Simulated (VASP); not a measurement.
A run of VASP 6.6.1:

File INCAR:

```
SYSTEM = SrAl2H2
ALGO = Fast
EDIFF = 1E-6
ENCUT = 520
GGA = PE
ISIF = 2
ISMEAR = -1
LASPH = .True.
LCHARG = .True.
LELF = .True.
LREAL = .False.
LVHAR = .True.
LWAVE = .False.
NBANDS = 17
NELM = 100
PREC = Accurate
SIGMA = 0.03
```

The input KPOINTS:

```
k-points
0
Gamma
  5 5 4
  0 0 0
```

The input POSCAR:

```
SrAl2H2
1.0
    4.5252979390      0.0000000000      0.0000000000
   -2.2626489695      3.9190229748      0.0000000000
    0.0000000000      0.0000000000      4.7214000000
Sr Al H
1 2 2
Direct
    0.0000000000      0.0000000000      0.0000000000
    0.3333333333      0.6666666667      0.4589000000
    0.6666666667      0.3333333333      0.5411000000
    0.3333333333      0.6666666667      0.0976000000
    0.6666666667      0.3333333333      0.9024000000
```

Potentials or basis: VASP PAW PBE potentials, release 64 (Sr_sv, Al, H).

Launch:

```bash
$ cat potpaw_PBE.64/Sr_sv/POTCAR potpaw_PBE.64/Al/POTCAR potpaw_PBE.64/H/POTCAR > POTCAR
$ mpirun -np 1 vasp_std > vasp.out
```

Hardware: 1 thread of Intel(R) Xeon(R) Platinum 8375C CPU @ 2.90GHz (Ice Lake), on a shared host.

Problem. How long does it take, and how much memory?

Solution. Run time: 30 s on 1 thread of Intel(R) Xeon(R) Platinum 8375C CPU @ 2.90GHz (Ice Lake), on a shared host, peak memory 0.21 GiB. Counts: scf iterations 19, k points 17.
